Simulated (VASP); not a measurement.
# Zn on the In site in InP

Aim: the formation energy and local structure of Zn on the In site in InP. The start is a cell from a database of measured crystal structures.

Program: VASP 6.6.1. Level of theory: PBEsol; plane waves and PAW (In, P), in the first sound run; inputs show where later runs differ. Results are calculated unless marked as measured.

The database entry behind the starting cell differs from later determinations by our own check (0.1 to 0.3 % short, probably kX units), so it need not match the best structure at ambient conditions.

## Step 1: The host crystal

It takes space group F-43m (No. 216, cubic). The conventional cell has a = 5.861 Å, b = 5.861 Å, c = 5.861 Å, α = 90.00°, β = 90.00°, γ = 90.00°. Nearest to In lie 4 P at 2.54 Å. Nearest to P lie 4 In at 2.54 Å. Farther neighbours are not listed.

## Step 2: Relaxing the host crystal

First cell and atoms are relaxed at a raised cutoff, so that later runs start from this functional's own cell.

INCAR

```
SYSTEM = InP
PREC = Accurate
ENCUT = 350
EDIFF = 1E-06
NELM = 120
ISMEAR = 0
SIGMA = 0.05
LREAL = .FALSE.
ALGO = Normal
GGA = PS
NBANDS = 10
LORBIT = 11
LWAVE = .FALSE.
LCHARG = .FALSE.
KPAR = 8
IBRION = 2
NSW = 40
ISIF = 3
EDIFFG = -0.02
POTIM = 0.4
```

POSCAR

```
InP
1.0
    0.0000000000      2.9305000000      2.9305000000
    2.9305000000      0.0000000000      2.9305000000
    2.9305000000      2.9305000000      0.0000000000
In P
1 1
Direct
    0.0000000000      0.0000000000      0.0000000000
    0.7500000000      0.7500000000      0.7500000000
```

KPOINTS

```
Automatic mesh
0
Gamma
6 6 6
0 0 0
```

Potentials, in the order of the species: In and P (PBE family, release 64).

The run is started by

```console
$ mpirun -np 8 vasp_std
```

What it wrote:

```text
[banner, memory and clock lines left out]
running    8 mpi-ranks, on    1 nodes
 distrk:  each k-point on    1 cores,    8 groups
 distr:  one band on    1 cores,    1 groups

 POSCAR found type information on POSCAR InP
 POSCAR found :  2 types and       2 ions
|                                                                             |
|           W    W    AA    RRRRR   N    N  II  N    N   GGGG   !!!           |
|           W    W   A  A   R    R  NN   N  II  NN   N  G    G  !!!           |
|           W    W  A    A  R    R  N N  N  II  N N  N  G       !!!           |
|           W WW W  AAAAAA  RRRRR   N  N N  II  N  N N  G  GGG   !            |
|           WW  WW  A    A  R   R   N   NN  II  N   NN  G    G                |
|           W    W  A    A  R    R  N    N  II  N    N   GGGG   !!!           |
|                                                                             |
|     For optimal performance we recommend to set                             |
|       NCORE = 2 up to number-of-cores-per-socket                            |
|     NCORE specifies how many cores store one orbital (NPAR=cpu/NCORE).      |
|     This setting can greatly improve the performance of VASP for DFT.       |
|     The default, NCORE=1 might be grossly inefficient on modern             |
|     multi-core architectures or massively parallel machines. Do your        |
|     Unfortunately you need to use the default for GW and RPA                |
|     calculations (for HF NCORE is supported but not extensively tested      |
|     yet).                                                                   |
|                                                                             |

|                                                                             |
|               ----> ADVICE to this user running VASP <----                  |
|                                                                             |
|     You enforced a specific xc type in the INCAR file but a different       |
|     [... a line on the potential file left out ...]
|     I HOPE YOU KNOW WHAT YOU ARE DOING!                                     |
|                                                                             |

 LDA part: xc-table for (Slater+PW92), standard interpolation
 POSCAR, INCAR and KPOINTS ok, starting setup
 FFT: planning ... GRIDC
 FFT: planning ... GRID_SOFT
 FFT: planning ... GRID
 WAVECAR not read
 entering main loop
       N       E                     dE             d eps       ncg     rms          rms(c)
DAV:   1     0.118502480317E+02    0.11850E+02   -0.24623E+03   320   0.448E+02
DAV:   2    -0.862715985106E+01   -0.20477E+02   -0.19907E+02   456   0.802E+01
DAV:   3    -0.944474693201E+01   -0.81759E+00   -0.81672E+00   396   0.167E+01
DAV:   4    -0.944963232069E+01   -0.48854E-02   -0.48850E-02   404   0.154E+00
DAV:   5    -0.944966967325E+01   -0.37353E-04   -0.37349E-04   388   0.123E-01    0.583E+00
DAV:   6    -0.909883383738E+01    0.35084E+00   -0.76218E-01   342   0.307E+00    0.338E+00
DAV:   7    -0.903428140291E+01    0.64552E-01   -0.21758E-01   362   0.182E+00    0.119E+00
DAV:   8    -0.902785951388E+01    0.64219E-02   -0.17336E-02   354   0.641E-01    0.266E-01
DAV:   9    -0.902786503773E+01   -0.55238E-05   -0.13158E-03   358   0.174E-01    0.124E-01
DAV:  10    -0.902793113251E+01   -0.66095E-04   -0.18773E-04   360   0.749E-02    0.209E-02
DAV:  11    -0.902793826532E+01   -0.71328E-05   -0.21230E-05   406   0.250E-02    0.204E-02
DAV:  12    -0.902793818911E+01    0.76214E-07   -0.44173E-06   352   0.885E-03
   1 F= -.90279382E+01 E0= -.90279382E+01  d E =-.902794E+01
 curvature:   0.00 expect dE= 0.000E+00 dE for cont linesearch  0.000E+00
 trial: gam= 0.00000 g(F)=  0.581E-49 g(S)=  0.402E-01 ort = 0.000E+00 (trialstep = 0.100E+01)
 search vector abs. value=  0.402E-01
 bond charge predicted
       N       E                     dE             d eps       ncg     rms          rms(c)
DAV:   1    -0.907311755182E+01   -0.45179E-01   -0.72180E-01   330   0.383E+00    0.969E-01
DAV:   2    -0.904664465253E+01    0.26473E-01   -0.69154E-02   338   0.112E+00    0.490E-01
DAV:   3    -0.904166246754E+01    0.49822E-02   -0.17362E-02   340   0.568E-01    0.141E-01
DAV:   4    -0.904103680671E+01    0.62566E-03   -0.85288E-04   354   0.136E-01    0.826E-02
DAV:   5    -0.904088780971E+01    0.14900E-03   -0.29085E-04   328   0.728E-02    0.559E-02
DAV:   6    -0.904088880941E+01   -0.99969E-06   -0.56194E-06   376   0.153E-02
   2 F= -.90408888E+01 E0= -.90408888E+01  d E =-.129506E-01
 trial-energy change:   -0.012951  1 .order   -0.013578   -0.040210    0.013055
 step:   0.7414(harm=  0.7549)  dis= 0.00000  next Energy=    -9.042588 (dE=-0.146E-01)
 bond charge predicted
       N       E                     dE             d eps       ncg     rms          rms(c)
DAV:   1    -0.904469927829E+01   -0.38115E-02   -0.48791E-02   330   0.101E+00    0.266E-01
DAV:   2    -0.904291805463E+01    0.17812E-02   -0.44493E-03   338   0.284E-01    0.137E-01
DAV:   3    -0.904257720687E+01    0.34085E-03   -0.12181E-03   340   0.150E-01    0.396E-02
DAV:   4    -0.904254106986E+01    0.36137E-04   -0.56993E-05   350   0.355E-02    0.243E-02
DAV:   5    -0.904253377441E+01    0.72954E-05   -0.21264E-05   332   0.193E-02    0.152E-02
DAV:   6    -0.904253377092E+01    0.34970E-08   -0.38632E-07   190   0.417E-03
   3 F= -.90425338E+01 E0= -.90425338E+01  d E =-.145956E-01
 curvature:  -0.38 expect dE=-0.420E-06 dE for cont linesearch -0.420E-06
 trial: gam=-0.00524 g(F)=  0.595E-49 g(S)=  0.112E-05 ort = 0.212E-03 (trialstep = 0.948E+00)
 search vector abs. value=  0.131E-09
 reached required accuracy - stopping structural energy minimisation
```

Run time: 3.2 s. Hardware: 8 MPI ranks of AMD EPYC 9R45, shared host; peak memory 1.2 GiB; 21 s of CPU time.

The logs omit lines about the potential files and the build; timing stands in the text.

Parts of OUTCAR (step 2):

```text
ion  position               nearest neighbor table
   1  0.000  0.000  0.000-   2 2.54   2 2.54   2 2.54   2 2.54
   2  0.750  0.750  0.750-   1 2.54   1 2.54   1 2.54   1 2.54

  LATTYP: Found a face centered cubic cell.
 ALAT       =     5.8610000000

 Subroutine GETGRP returns: Found 24 space group operations
 (whereof 24 operations were pure point group operations)

The static configuration has the point symmetry T_d .

 Found     16 irreducible k-points:

   k-points           NKPTS =     16   k-points in BZ     NKDIM =     16   number of bands    NBANDS=     10

   dimension x,y,z NGX =    28 NGY =   28 NGZ =   28
   dimension x,y,z NGXF=    56 NGYF=   56 NGZF=   56

   ENCUT  =  350.0 eV  25.72 Ry    5.07 a.u.   6.32  6.32  6.32*2*pi/ulx,y,z

   NELECT =       8.0000    total number of electrons

 k-points in reciprocal lattice and weights: Automatic mesh
   0.00000000  0.00000000  0.00000000       0.005
   0.16666667  0.00000000  0.00000000       0.037
   0.33333333  0.00000000  0.00000000       0.037
   0.50000000  0.00000000  0.00000000       0.019
   0.16666667  0.16666667  0.00000000       0.028
   0.33333333  0.16666667  0.00000000       0.111
   0.50000000  0.16666667  0.00000000       0.111
  -0.33333333  0.16666667  0.00000000       0.111
  -0.16666667  0.16666667  0.00000000       0.056
[...]
-0.33333333  0.33333333  0.16666667       0.111
  -0.33333333  0.50000000  0.16666667       0.056

 average (electrostatic) potential at core
       1 -38.2771       2 -84.3028

 E-fermi :   3.6739

 k-point     1 :       0.0000    0.0000    0.0000
  band No.  band energies     occupation
      1      -7.8327      2.00000
      2       3.4541      2.00000
      3       3.4541      2.00000
      4       3.4541      2.00000
      5       3.9362      0.00000
      6       7.5128      0.00000
      7       7.5128      0.00000
      8       7.5128      0.00000
      9      11.6908      0.00000
    ...

 k-point     2 :       0.1667    0.0000    0.0000
  band No.  band energies     occupation
      1      -7.5672      2.00000
      2       1.2497      2.00000
      3       3.1621      2.00000
      4       3.1621      2.00000
      5       5.0982      0.00000
      6       7.8403      0.00000
      7       7.9382      0.00000
      8       7.9382      0.00000
      9      11.9276      0.00000
    ...

 k-point     3 :       0.3333    0.0000    0.0000
  band No.  band energies     occupation
      1      -6.8789      2.00000
      2      -1.0421      2.00000
      3       2.7098      2.00000
      4       2.7098      2.00000
      5       4.9741      0.00000
      6       8.2728      0.00000
      7       8.2728      0.00000
      8       9.5195      0.00000
      9      12.0735      0.00000
    ...

  Total        0.0043893      0.0043893      0.0043893     -0.0000000      0.0000000     -0.0000000
  in kB        0.1348383      0.1348383      0.1348383     -0.0000000      0.0000000     -0.0000000
  external PRESSURE =       0.1348383 kB  Pullay stress =       0.0000000 kB

  energy-cutoff  :      350.00
  volume of cell :       52.16
      direct lattice vectors                 reciprocal lattice vectors
    -0.000000000  2.965440244  2.965440244    -0.168609029  0.168609029  0.168609029
     2.965440244  0.000000000  2.965440244     0.168609029 -0.168609029  0.168609029
     2.965440244  2.965440244 -0.000000000     0.168609029  0.168609029 -0.168609029

 POSITION                                       TOTAL-FORCE (eV/Angst)
 -----------------------------------------------------------------------------------
      0.00000      0.00000      0.00000        -0.000000     -0.000000     -0.000000
      4.44816      4.44816      4.44816         0.000000      0.000000      0.000000
 -----------------------------------------------------------------------------------
    total drift:                                0.000000      0.000000      0.000000

  FREE ENERGIE OF THE ION-ELECTRON SYSTEM (eV)
  ---------------------------------------------------
  free  energy   TOTEN  =        -9.0425337709 eV

  energy  without entropy=       -9.0425337709  energy(sigma->0) =       -9.04253377

 reached required accuracy - stopping structural energy minimisation

 total charge
# of ion       s       p       d       tot
------------------------------------------
    1        1.185   1.434   0.228   2.847
    2        1.032   1.466   0.000   2.498
--------------------------------------------------
tot          2.217   2.900   0.228   5.345

[... 3 further parts left out ...]
```

The gap is read on the k-mesh alone, so it is an upper bound where the band edges lie off the mesh. The PAW data sets were made with PBE, which is usual practice but a small mismatch for other functionals. The data set In keeps the semicore shell frozen, which is cheaper and a little less accurate. The run keeps the 24 symmetry operations of its start, so it cannot find a distortion of lower symmetry.

Step by step:

```
step  energy less that of the first step (eV)  largest force (eV/Å)  pressure (GPa)  volume (Å³)
   1                                   0.0000                0.0000            2.65        50.33
   2                                  -0.0130                0.0000           -0.82        52.80
   3                                  -0.0146                0.0000            0.01        52.16
```

| conventional cell, symmetrised | before | after | change |
| --- | --- | --- | --- |
| a (Å) | 5.861 | 5.931 | +1.2 % |
| b (Å) | 5.861 | 5.931 | +1.2 % |
| c (Å) | 5.861 | 5.931 | +1.2 % |
| volume (Å³/atom) | 25.17 | 26.08 | +3.6 % |

The relaxed structure:

```cif
data_structure
_symmetry_space_group_name_H-M 'P 1'
_symmetry_Int_Tables_number 1
_cell_length_a 4.1938
_cell_length_b 4.1938
_cell_length_c 4.1938
_cell_angle_alpha 60.000
_cell_angle_beta 60.000
_cell_angle_gamma 60.000
_cell_volume 52.16
loop_
_atom_site_label
_atom_site_type_symbol
_atom_site_fract_x
_atom_site_fract_y
_atom_site_fract_z
_atom_site_occupancy
In1 In 0.00000 0.00000 0.00000 1
P2 P 0.75000 0.75000 0.75000 1
```

Numbers from this step:

- electronic cycles: 24
- electrons: 8
- free energy (TOTEN): -9.043 eV
- Fermi energy: 3.674 eV
- labelled metallic, from the levels on this mesh: no
- gap on the k-mesh: 0.4821 eV
- least direct gap on the k-mesh: 0.4821 eV

The run ended after 3 ionic steps, 0.015 eV below its first step, once forces and stress met EDIFFG = -0.02.

(Continued in part 2 of 8.)

[Lines on the potential files, build, host, timing and source positions are cut from VASP's logs without a mark.]

[Logs are printed without paths, hosts, clocks, repeated set-up lines and the standing remarks that a program may print on its own settings, such as how far it seeks lower states.]

[Hosts, paths, dates, database ids (printed as entryN), source tags and the programs' standing remarks are cut or masked in the printed files.]

[In band tables of VASP the shares of atoms and orbitals are scaled to a sum of 1 inside the atoms' spheres.]

[Runs that stopped without an error message from VASP are left out.]
